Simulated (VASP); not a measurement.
Calculation: PBE GGA, VASP's PBE PAW potentials (set 64) (plane waves; VASP). For the first row: Numerical set-up: 520 eV cut-off, 11×11×11 Γ-centred mesh, first-order Methfessel-Paxton smearing of 0.10 eV, potentials Ca_sv.

```
system    energy (eV/atom)
--------  ----------------
Ca (fcc)           -1.9297
Ca atom            -0.0290
```

The Ca atom is in its closed-shell 4s² singlet state, with no net spin, in a large box without symmetry; no zero-point energy is added.

The cohesive energy per atom of Ca follows from the two energies in the table.

The references average (1×(-0.0290))/1 = -0.0290 eV, so the cohesive energy is -0.0290 − (-1.9297) = 1.901 eV/atom. Measured: 1.860 eV/atom at 0 K (as given by Subrata Jana et al., The Journal of Chemical Physics (2018), arXiv:1807.00350; finite-temperature (and zero-point) corrections as in the cited sets).

The solid is elemental Ca in the fcc structure.
